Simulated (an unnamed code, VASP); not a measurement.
# CsCaF3 (CsCaF3 (Pm-3m)) in two plane-wave programs

Wanted: the spread between two codes on one cell, functional and k mesh.

Program: the unnamed code. Level of theory: plane waves, with VASP 6.6.1 beside it; single point at PBEsol. Results are calculated unless marked as measured.

**1. The starting structure**

The cell holds 60 atoms: 12 Cs, 12 Ca and 36 F. Cell: a = 10.031 Å, b = 12.689 Å, c = 8.972 Å, α = 90.0°, β = 90.0°, γ = 108.4°. It derives from CsCaF3 (CsCaF3 (Pm-3m)).

**2. VASP: single point, PBEsol**

A single point gives forces, pressure and levels at one fixed geometry, so differences don't come from the geometry; what else differs is listed under the comparison.

Lines of VASP's logs that name or quote its potential files are left out.

File INCAR:

```
SYSTEM = CsCaF3
PREC = Normal
ENCUT = 400
EDIFF = 1E-05
NELM = 120
ISMEAR = 0
SIGMA = 0.05
LREAL = Auto
ALGO = Fast
GGA = PS
LORBIT = 11
LWAVE = .FALSE.
LCHARG = .FALSE.
NCORE = 4
```

File POSCAR:

```
CsCaF3
1.0
    8.9723027924      4.4861513962      0.0000000000
   -8.9723027924      8.9723027924      0.0000000000
    0.0000000000      0.0000000000      8.9723027924
Cs Ca F
12 12 36
Direct
    0.0000000000      0.5000000000      0.0000000000
    0.0000000000      0.5000000000      0.5000000000
    0.3333333333      0.8333333333      0.0000000000
    0.3333333333      0.8333333333      0.5000000000
    0.0000000000      0.0000000000      0.0000000000
    0.0000000000      0.0000000000      0.5000000000
    0.3333333333      0.3333333333      0.0000000000
    0.3333333333      0.3333333333      0.5000000000
    0.6666666667      0.6666666667      0.0000000000
    0.6666666667      0.6666666667      0.5000000000
    0.6666666667      0.1666666667      0.0000000000
    0.6666666667      0.1666666667      0.5000000000
    0.3333333333      0.5833333333      0.2500000000
    0.3333333333      0.5833333333      0.7500000000
    0.6666666667      0.9166666667      0.2500000000
    0.6666666667      0.9166666667      0.7500000000
    0.3333333333      0.0833333333      0.2500000000
    0.3333333333      0.0833333333      0.7500000000
    0.6666666667      0.4166666667      0.2500000000
    0.6666666667      0.4166666667      0.7500000000
    0.0000000000      0.7500000000      0.2500000000
    0.0000000000      0.7500000000      0.7500000000
    0.0000000000      0.2500000000      0.2500000000
    0.0000000000      0.2500000000      0.7500000000
    0.1666666667      0.6666666667      0.2500000000
    0.1666666667      0.6666666667      0.7500000000
    0.5000000000      0.0000000000      0.2500000000
    0.5000000000      0.0000000000      0.7500000000
    0.1666666667      0.1666666667      0.2500000000
    0.1666666667      0.1666666667      0.7500000000
    0.5000000000      0.5000000000      0.2500000000
    0.5000000000      0.5000000000      0.7500000000
    0.8333333333      0.8333333333      0.2500000000
    0.8333333333      0.8333333333      0.7500000000
    0.8333333333      0.3333333333      0.2500000000
    0.8333333333      0.3333333333      0.7500000000
    0.1666666667      0.4166666667      0.2500000000
    0.1666666667      0.4166666667      0.7500000000
    0.5000000000      0.7500000000      0.2500000000
    0.5000000000      0.7500000000      0.7500000000
    0.1666666667      0.9166666667      0.2500000000
    0.1666666667      0.9166666667      0.7500000000
    0.5000000000      0.2500000000      0.2500000000
    0.5000000000      0.2500000000      0.7500000000
    0.8333333333      0.5833333333      0.2500000000
    0.8333333333      0.5833333333      0.7500000000
    0.8333333333      0.0833333333      0.2500000000
    0.8333333333      0.0833333333      0.7500000000
    0.3333333333      0.5833333333      0.0000000000
    0.3333333333      0.5833333333      0.5000000000
    0.6666666667      0.9166666667      0.0000000000
    0.6666666667      0.9166666667      0.5000000000
    0.3333333333      0.0833333333      0.0000000000
    0.3333333333      0.0833333333      0.5000000000
    0.6666666667      0.4166666667      0.0000000000
    0.6666666667      0.4166666667      0.5000000000
    0.0000000000      0.7500000000      0.0000000000
    0.0000000000      0.7500000000      0.5000000000
    0.0000000000      0.2500000000      0.0000000000
    0.0000000000      0.2500000000      0.5000000000
```

File KPOINTS:

```
Automatic mesh
0
Gamma
1 1 2
0 0 0
```

The projector-augmented-wave data sets are Cs_sv, Ca_pv and F (PBE family, release 64).

Run with:

```bash
$ mpirun -np 4 vasp_std
```

Numbers of over 12 decimals in the logs are rounded to 6 here.

The program printed:

```text
[banner, memory and clock lines left out]
running    4 mpi-ranks, on    1 nodes
[...]
|                                                                             |
|               ----> ADVICE to this user running VASP <----                  |
|                                                                             |
|     You enforced a specific xc type in the INCAR file but a different       |
|     [... a line on the potential file left out ...]
|     I HOPE YOU KNOW WHAT YOU ARE DOING!                                     |
|                                                                             |

 LDA part: xc-table for (Slater+PW92), standard interpolation
 POSCAR, INCAR and KPOINTS ok, starting setup
[...]
entering main loop
       N       E                     dE             d eps       ncg     rms          rms(c)
DAV:   1     0.912572308956E+04    0.91257E+04   -0.12242E+05  1172   0.192E+03
DAV:   2     0.298585626004E+04   -0.61399E+04   -0.57260E+04  1100   0.615E+02
DAV:   3     0.498861898323E+03   -0.24870E+04   -0.23183E+04  1221   0.316E+02
DAV:   4    -0.293695765158E+03   -0.79256E+03   -0.77327E+03  1580   0.170E+02
[...]
RMM:  17    -0.317187592683E+03    0.17490E-03   -0.96575E-04  1863   0.599E-02    0.129E-01
RMM:  18    -0.317187439405E+03    0.15328E-03   -0.37958E-04  1774   0.356E-02    0.951E-02
RMM:  19    -0.317187298110E+03    0.14129E-03   -0.58554E-04  1846   0.482E-02    0.289E-02
WARNING in EDDRMM: call to ZHEGV failed, returncode =   6  3    166
RMM:  20    -0.317187293568E+03    0.45425E-05   -0.17717E-04  1739   0.282E-02    0.404E-03
WARNING in EDDRMM: call to ZHEGV failed, returncode =   6  3    184
WARNING in EDDRMM: call to ZHEGV failed, returncode =   6  3    223
RMM:  21    -0.317187296169E+03   -0.26017E-05   -0.38156E-05  1374   0.145E-02
   1 F= -.31718730E+03 E0= -.31718730E+03  d E =-.645782E-19
```

OUTCAR, selected parts (step 2):

```text
  Total      -38.9532377    -39.2284949    -39.9598834     -0.0625609      0.0000000      0.0000000
  in kB      -57.6037981    -58.0108468    -59.0924193     -0.0925146      0.0000000      0.0000000
  external PRESSURE =     -58.2356881 kB  Pullay stress =       0.0000000 kB

 POSITION                                       TOTAL-FORCE (eV/Angst)
 -----------------------------------------------------------------------------------
     -4.48615      4.48615      0.00000         0.000000     -0.000000     -0.000000
     -4.48615      4.48615      4.48615        -0.000000     -0.000000      0.000000
     -4.48615      8.97230      0.00000        -0.000000      0.000000     -0.000000
     -4.48615      8.97230      4.48615        -0.000000      0.000000     -0.000000
      0.00000      0.00000      0.00000         0.000000     -0.000000      0.000000
      0.00000      0.00000      4.48615         0.000000     -0.000000      0.000000
      0.00000      4.48615      0.00000         0.000000      0.000000     -0.000000
      0.00000      4.48615      4.48615         0.000000      0.000000     -0.000000
      0.00000      8.97230      0.00000         0.000000      0.000000     -0.000000
      0.00000      8.97230      4.48615         0.000000      0.000000     -0.000000
      4.48615      4.48615      0.00000        -0.000000     -0.000000     -0.000000
      4.48615      4.48615      4.48615         0.000000      0.000000     -0.000000
     -2.24308      6.72923      2.24308         0.000000      0.000000     -0.000000
     -2.24308      6.72923      6.72923         0.000000     -0.000000     -0.000000
[...]
-----------------------------------------------------------------------------------
    total drift:                                0.000000      0.000000     -0.000000

  FREE ENERGIE OF THE ION-ELECTRON SYSTEM (eV)
  ---------------------------------------------------
  free  energy   TOTEN  =      -317.1872961693 eV

  energy  without entropy=     -317.1872961693  energy(sigma->0) =     -317.18729617

[... 3 further parts left out ...]
[key lines of the parts left out:]
E-fermi :  -1.3274
```

The gap is read on the k-mesh alone, so it is an upper bound where the band edges lie off the mesh. The PAW data sets were made with PBE, which is usual practice but a small mismatch for other functionals.

[end of part 1 of 2]

[Lines on the potential files, build, host, timing and source positions are cut from VASP's logs without a mark.]

[Logs are printed without paths, hosts, clocks, repeated set-up lines and the standing remarks that a program may print on its own settings, such as how far it seeks lower states.]

[Hosts, paths, dates, database ids (printed as entryN), source tags and the programs' standing remarks are cut or masked in the printed files.]
